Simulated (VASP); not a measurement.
# Si (P6_3/mmc) in VASP: notebook, part 2 of 2

VASP 6.6.1. The steps go on from the part before.

### 3 Relaxation of cell and atoms, RPBE+D3(BJ)

This run uses another cell than the first one, of 20.13 Å³/atom, 1.085 times its volume.

INCAR reads:

```
  ALGO = Normal
  EDIFF = 1E-7
  EDIFFG = -0.01
  ENCUT = 600
  GGA = RP
  IBRION = 2
  ISIF = 3
  ISMEAR = -1
  IVDW = 12
  LASPH = T
  LCHARG = F
  LREAL = F
  LWAVE = F
  NELM = 100
  NSW = 60
  PREC = Accurate
  SIGMA = 0.05
```

KPOINTS reads:

```
k-points
0
Gamma
  8 8 4
```

POSCAR reads:

```
Si
1.0
    3.8313174605      0.0000000000      0.0000000000
   -1.9156587303      3.3180182508      0.0000000000
    0.0000000000      0.0000000000      6.3326220002
Si
4
Direct
    0.6666666667      0.3333333333      0.9369905000
    0.3333333333      0.6666666667      0.4369905000
    0.6666666667      0.3333333333      0.5630095000
    0.3333333333      0.6666666667      0.0630095000
```

Potentials or basis: VASP PAW PBE potentials, release 64 (Si).

Run with:

```console
cat potpaw_PBE.64/Si/POTCAR > POTCAR
mpirun -np 1 vasp_std > vasp.out
```

OUTCAR:

```text
EDIFF = 1E-7
   EDIFFG = -0.01
   ENCUT = 600
   GGA = RP
   IBRION = 2
   ISIF = 3
   ISMEAR = -1
   IVDW = 12
   LASPH = T
   LREAL = F
   NELM = 100
   NSW = 60
   PREC = Accurate
 IVDW          = 12

 ion  position               nearest neighbor table
   1  0.667  0.333  0.937-   4 2.35   4 2.35   4 2.35   3 2.37
   2  0.333  0.667  0.437-   3 2.35   3 2.35   3 2.35   4 2.37
   3  0.667  0.333  0.563-   2 2.35   2 2.35   2 2.35   1 2.37
   4  0.333  0.667  0.063-   1 2.35   1 2.35   1 2.35   2 2.37

  LATTYP: Found a hexagonal cell.
 ALAT       =     3.8313174605
 C/A-ratio  =     1.6528575524

  Lattice vectors:

 A1 = (   3.8313174605,   0.0000000000,   0.0000000000)
 A2 = (  -1.9156587303,   3.3180182508,   0.0000000000)
 A3 = (   0.0000000000,   0.0000000000,   6.3326220002)

Analysis of symmetry for initial positions (statically):
=====================================================================
 Subroutine PRICEL returns:
 Original cell was already a primitive cell.

 Routine SETGRP: Setting up the symmetry group for a
 hexagonal supercell.

 Subroutine GETGRP returns: Found 24 space group operations
 (whereof 12 operations were pure point group operations)
 out of a pool of 24 trial point group operations.

The static configuration has the point symmetry D_3d.
 The point group associated with its full space group is D_6h.

Analysis of symmetry for dynamics (positions and initial velocities):
=====================================================================
 Subroutine PRICEL returns:
 Original cell was already a primitive cell.

 Routine SETGRP: Setting up the symmetry group for a
 hexagonal supercell.

 Subroutine GETGRP returns: Found 24 space group operations
 (whereof 12 operations were pure point group operations)
 out of a pool of 24 trial point group operations.

The dynamic configuration has the point symmetry D_3d.
 The point group associated with its full space group is D_6h.

 Subroutine INISYM returns: Found 24 space group operations
 (whereof 12 operations are pure point group operations),
 and found     1 'primitive' translations

----------------------------------------------------------------------------------------

                                     Primitive cell

  volume of cell :      80.5027

  direct lattice vectors                    reciprocal lattice vectors
     3.831317461  0.000000000  0.000000000     0.261006823  0.150692360  0.000000000
    -1.915658730  3.318018251  0.000000000     0.000000000  0.301384720  0.000000000
     0.000000000  0.000000000  6.332622000     0.000000000  0.000000000  0.157912473

  length of vectors
     3.831317461  3.831317461  6.332622000     0.301384720  0.301384720  0.157912473

  position of ions in fractional coordinates (direct lattice)
     0.666666667  0.333333333  0.936990500
     0.333333333  0.666666667  0.436990500
     0.666666667  0.333333333  0.563009500
     0.333333333  0.666666667  0.063009500

  ion indices of the primitive-cell ions
   primitive index   ion index
                 1           1
                 2           2
                 3           3
                 4           4

----------------------------------------------------------------------------------------

 KPOINTS: k-points

Automatic generation of k-mesh.
 Grid dimensions read from file:
 generate k-points for:    8    8    4

 Generating k-lattice:

  Cartesian coordinates                     Fractional coordinates (reciprocal lattice)
     0.032625853  0.018836545  0.000000000     0.125000000  0.000000000  0.000000000
     0.000000000  0.037673090  0.000000000     0.000000000  0.125000000  0.000000000
     0.000000000  0.000000000  0.039478118     0.000000000  0.000000000  0.250000000

  Length of vectors
     0.037673090  0.037673090  0.039478118

  Shift w.r.t. Gamma in fractional coordinates (k-lattice)
     0.000000000  0.000000000  0.000000000

 Subroutine IBZKPT returns following result:
 ===========================================

 Found     30 irreducible k-points:

 Following reciprocal coordinates:
            Coordinates               Weight
  0.000000  0.000000  0.000000      1.000000
  0.125000  0.000000  0.000000      6.000000
  0.250000  0.000000  0.000000      6.000000
  0.375000  0.000000  0.000000      6.000000
  0.500000  0.000000  0.000000      3.000000
  0.125000  0.125000  0.000000      6.000000
[... 16 lines left out ...]
  0.250000  0.000000  0.500000      6.000000
  0.375000  0.000000  0.500000      6.000000
 [... further k-points ...]
   k-points           NKPTS =     30   k-points in BZ     NKDIM =     30   number of bands    NBANDS=     12
   number of dos      NEDOS =    301   number of ions     NIONS =      4
   total plane-waves  NPLWV =  55296
   dimension x,y,z NGX =    32 NGY =   32 NGZ =   54
   dimension x,y,z NGXF=    64 NGYF=   64 NGZF=  108
   ions per type =               4
   NGX,Y,Z   is equivalent  to a cutoff of  13.89, 13.89, 14.18 a.u.
   NGXF,Y,Z  is equivalent  to a cutoff of  27.77, 27.77, 28.35 a.u.
 SYSTEM =  unknown system
   PREC   = accura    normal or accurate (medium, high low for compatibility)
   ISTART =      0    job   : 0-new  1-cont  2-samecut
   ICHARG =      2    charge: 1-file 2-atom 10-const
   ISPIN  =      1    spin polarized calculation?
   LNONCOLLINEAR =      F non collinear calculations
   LSORBIT =      F    spin-orbit coupling
   LASPH  =      T    aspherical Exc in radial PAW
   ENCUT  =  600.0 eV  44.10 Ry    6.64 a.u.   7.65  7.65 12.65*2*pi/ulx,y,z
   NELM   =    100;   NELMIN=  2; NELMDL= -5     # of ELM steps
   EDIFF  = 0.1E-06   stopping-criterion for ELM
   LREAL  =      F    real-space projection
   EDIFFG = -.1E-01   stopping-criterion for IOM
   NSW    =     60    number of steps for IOM
   IBRION =      2    ionic relax: 0-MD 1-quasi-New 2-CG
   NFREE  =      1    steps in history (QN), initial steepest desc. (CG)
   ISIF   =      3    stress and relaxation
   ISYM   =      2    0-nonsym 1-usesym 2-fastsym
   POTIM  = 0.5000    time-step for ionic-motion
   TEBEG  =    0.0;   TEEND  =   0.0 temperature during run
   PSTRESS=    0.0 pullay stress
   NELECT =      16.0000    total number of electrons
   NUPDOWN=      -1.0000    fix difference up-down
   EMIN   =  10.00;   EMAX   =-10.00  energy-range for DOS
   EFERMI =   0.00;   METHOD = LEGACY
   ISMEAR =    -1;   SIGMA  =   0.05  broadening in eV -4-tet -1-fermi 0-gaus
   EFERMI_NEDOS =   21; number of points for ismear=-14 and -15
   IALGO  =     38    algorithm
   IMIX   =      4    mixing-type and parameters
     AMIX     =   0.40;   BMIX     =  1.00
     AMIX_MAG =   1.60;   BMIX_MAG =  1.00
  volume/ion in A,a.u.               =      20.13       135.81
  Fermi-wavevector in a.u.,A,eV,Ry     =   0.955384  1.805414 12.418837  0.912759
  Thomas-Fermi vector in A             =   2.084217
   LORBIT       =      0    0 simple, 1 ext, 2 COOP (PROOUT), +10 PAW based schemes
   GGA     = RP    functional components
   LHFCALC =     F    Hartree Fock is set to
   AEXX    =    0.0000 exact exchange contribution
   IVDW    =    12    specifies the selected vdW correction
   LEPSILON=     F    determine dielectric tensor
   LRPA    =     F    only Hartree local field effects (RPA)
 conjugate gradient relaxation of ions
 non-spin polarized calculation
  energy-cutoff  :      600.00
  volume of cell :       80.50
 maximum number of plane-waves:      2738
 NGX is ok and might be reduce to    32
   NGX = 15   NGY = 15   NGZ = 25

--------------------------------------- Ionic step        1  -------------------------------------------

 number of electron      16.0000000 magnetization

 Free energy of the ion-electron system (eV)
  ---------------------------------------------------
  ext. energy  EPLUGINS =         0.00000000
  ---------------------------------------------------
  free energy    TOTEN  =       -20.58204001 eV

  energy without entropy =      -20.58193631  energy(sigma->0) =      -20.58198816

------------------------ aborting loop because EDIFF is reached ----------------------------------------

 Edisp (eV)   -4.77160

 E8    (eV) :    -2.8324
[... 285 lines left out ...]
--------------------------------------- Ionic step        8  -------------------------------------------

 number of electron      16.0000000 magnetization

 Free energy of the ion-electron system (eV)
  ---------------------------------------------------
  ext. energy  EPLUGINS =         0.00000000
  ---------------------------------------------------
  free energy    TOTEN  =       -20.28508390 eV

  energy without entropy =      -20.28456154  energy(sigma->0) =      -20.28482272

 E-fermi :   7.1422     XC(G=0):  -9.6372

 val. band max:        7.0254179848   @ k =   0.0000   0.0000   0.0000
 cond. band min:       7.2837496241   @ k =   0.5000   0.0000   0.0000
 fundamental gap:      0.2583316393
 Fermi energy:         7.1421906942

 k-point     1 :       0.0000    0.0000    0.0000
  band No.  band energies     occupation
      1      -5.7912      2.00000
      2      -3.2829      2.00000
      3      -0.6329      2.00000
      4       5.3656      2.00000
      5       5.3656      2.00000
      6       6.6245      1.99994
      7       7.0254      1.82354
      8       7.0254      1.82354
      9       8.3156      0.00000
     10       8.9589      0.00000
     11       8.9589      0.00000
     12       9.4761      0.00000
[... 331 lines left out ...]
 k-point    24 :       0.3750    0.0000    0.5000
  band No.  band energies     occupation
      1      -3.3178      2.00000
      2      -3.3178      2.00000
      3       0.3607      2.00000
      4       0.3607      2.00000
      5       4.1473      2.00000
      6       4.1473      2.00000
      7       4.5522      2.00000
      8       4.5522      2.00000
      9       8.0462      0.00000
     10       8.0462      0.00000
     11       9.2605      0.00000
     12       9.2605      0.00000

 [... further k-points ...]

------------------------ aborting loop because EDIFF is reached ----------------------------------------

 Edisp (eV)   -5.22441

 E8    (eV) :    -3.0963
[... 27 lines left out ...]
  FREE ENERGIE OF THE ION-ELECTRON SYSTEM (eV)
  ---------------------------------------------------
  free  energy   TOTEN  =       -25.5094942999 eV

  energy  without entropy=      -25.5089719314  energy(sigma->0) =      -25.50923312

 reached required accuracy - stopping structural energy minimisation
```

OSZICAR:

```text
N       E                     dE             d eps       ncg     rms          rms(c)
DAV:   1     0.379752881688E+02    0.37975E+02   -0.68554E+03   720   0.124E+03
DAV:   2    -0.185592349399E+02   -0.56535E+02   -0.51993E+02  1072   0.151E+02
DAV:   3    -0.208278616580E+02   -0.22686E+01   -0.22472E+01   924   0.302E+01
[... 64 lines left out ...]
       N       E                     dE             d eps       ncg     rms          rms(c)
DAV:   1    -0.202850841581E+02    0.23947E-02   -0.58294E-05   760   0.473E-02    0.905E-03
DAV:   2    -0.202850835558E+02    0.60222E-06   -0.15591E-06   840   0.857E-03    0.559E-03
DAV:   3    -0.202850838912E+02   -0.33535E-06   -0.10601E-06   744   0.598E-03    0.199E-03
DAV:   4    -0.202850839041E+02   -0.12959E-07   -0.34243E-08   360   0.148E-03
   8 F= -.25509494E+02 E0= -.25509233E+02  d E =-.581920E-04
```

It took 3 min on 1 thread of AMD EPYC 7R13 (Zen 3), shared host; peak memory 0.21 GiB.

What came out:

```
Free energy                            : -25.5095 eV
Relaxed volume                         : 18.50 Å³/atom
Relaxed cell                           : a = 3.727 Å, b = 3.727 Å, c = 6.152 Å, α = 90.00°, β = 90.00°, γ = 120.00°
Space group after relaxing (to 0.05 Å) : P6_3/mmc (No. 194)
Energy gained by relaxing              : 39.0 meV/atom
Ionic steps                            : 8
Pressure after relaxing                : 0.0 GPa
Largest force after relaxing           : 0.003 eV/Å
Band gap on the k mesh                 : 0.26 eV, indirect (least direct gap 1.29 eV)
Dispersion energy per atom             : -1.306 eV
```

Forces on the atoms (eV/Å):
```
Si   0.000  0.000 -0.003
Si   0.000  0.000 -0.003
Si   0.000  0.000  0.003
Si   0.000  0.000  0.003
```

The path:
```tsv
step	energy change (eV)	largest force (eV/Å)	pressure (GPa)	volume (Å³)
1	0.0000	0.0218	-6.97	80.50
2	-0.1064	0.0399	5.08	70.73
3	-0.1558	0.0177	0.02	73.97
4	-0.1558	0.0168	-0.16	74.09
5	-0.1558	0.0141	-0.15	74.09
6	-0.1558	0.0025	-0.15	74.09
7	-0.1558	0.0029	-0.08	74.04
8	-0.1559	0.0032	-0.03	74.00
```

Final structure:
```
CELL_PARAMETERS angstrom
3.72687 0.00000 0.00000
-1.86343 3.22756 0.00000
0.00000 0.00000 6.15232
ATOMIC_POSITIONS crystal
Si 0.66667 0.33333 0.93703
Si 0.33333 0.66667 0.43703
Si 0.66667 0.33333 0.56297
Si 0.33333 0.66667 0.06297
```

Levels at points of the mesh, in eV from the valence-band top:
```
           k point  band 6  band 7  band 8  band 9  band 10  band 11
(0.00, 0.00, 0.00)   -0.40    0.00    0.00    1.29     1.93     1.93
(0.50, 0.00, 0.00)   -3.32   -3.30   -1.55    0.26     2.46     2.93
(0.00, 0.00, 0.50)   -1.02   -1.02   -1.02    2.07     2.07     2.95
(0.50, 0.00, 0.50)   -2.64   -2.62   -2.62    0.96     0.96     1.51
```

Caveat: the PAW data sets were made with another functional, which shifts forces and pressure a little. A k mesh can miss the band edges.

### 4 Single point, PBE

This run uses another cell than the first one, of 20.44 Å³/atom, 1.102 times its volume.

INCAR reads:

```
PREC = Accurate
ENCUT = 500
EDIFF = 1E-6
ISMEAR = -1
SIGMA = 0.05
LREAL = False
LASPH = True
NELM = 120
ALGO = Normal
ISIF = 2
LWAVE = False
LCHARG = True
GGA = PE
LELF = True
LVHAR = True
NBANDS = 16
GGA_COMPAT = False
```

KPOINTS reads:

```
regular mesh
0
Gamma
  8 8 4
```

POSCAR reads:

```
Si
1.0
    3.8514985808      0.0000000000      0.0000000000
   -1.9257492904      3.3354956136      0.0000000000
    0.0000000000      0.0000000000      6.3648240228
Si
4
Direct
    0.6666666667      0.3333333333      0.9370654614
    0.3333333333      0.6666666667      0.4370654614
    0.6666666667      0.3333333333      0.5629345386
    0.3333333333      0.6666666667      0.0629345386
```

Run with:

```console
cat potpaw_PBE.64/Si/POTCAR > POTCAR
mpirun -np 1 vasp_std > vasp.out
```

Wall time 32 s (1 thread of Intel Xeon 6975P-C, shared host); peak memory 0.18 GiB.

Results (log left out):

```
Free energy            : -21.6522 eV
Pressure               : -0.1 GPa
Largest force          : 0.003 eV/Å
Band gap on the k mesh : 0.45 eV, indirect (least direct gap 0.99 eV)
```

Forces in eV/Å, atoms in the order of the input:
```
Si   0.000  0.000  0.003
Si   0.000  0.000  0.003
Si   0.000  0.000 -0.003
Si   0.000  0.000 -0.003
```

Levels at points of the mesh, in eV from the valence-band top:
```csv
k point,band 5,band 6,band 7,band 8,band 9,band 10,band 11,band 12
"(0.00, 0.00, 0.00)",-1.49,-0.34,0.00,0.00,0.99,2.02,2.02,2.32
"(0.50, 0.00, 0.00)",-4.58,-3.00,-2.92,-1.42,0.45,2.33,3.02,3.13
"(0.00, 0.00, 0.50)",-0.91,-0.91,-0.91,-0.91,1.77,1.77,2.99,2.99
"(0.50, 0.00, 0.50)",-2.41,-2.41,-2.38,-2.38,0.92,0.92,1.70,1.70
```

### 5 Overview

```tsv
task	level	cell	cutoff (eV)	gap on the mesh (eV)	pressure (GPa)
single point	RPBE+D3(BJ)	a = 3.729, b = 3.729, c = 6.159 Å, angles 90.0, 90.0, 120.0°, 4 atoms	520	0.27	-0.3
relaxation of cell and atoms	RPBE+D3(BJ)	relaxed from a = 3.831, b = 3.831, c = 6.333 Å, angles 90.0, 90.0, 120.0°, 4 atoms	600	0.26	0.0
single point	PBE	a = 3.851, b = 3.851, c = 6.365 Å, angles 90.0, 90.0, 120.0°, 4 atoms	500	0.45	-0.1
```

Alike in all rows: potentials or basis VASP PAW PBE potentials, release 64 (Si); no spin polarisation; k mesh 8 × 8 × 4; smearing fermi-dirac 0.05 eV.

Caveats: the PAW data sets were made with another functional, which shifts forces and pressure a little (some runs).

Total energies depend on the potentials used, so only differences within one code and one set of settings carry meaning.
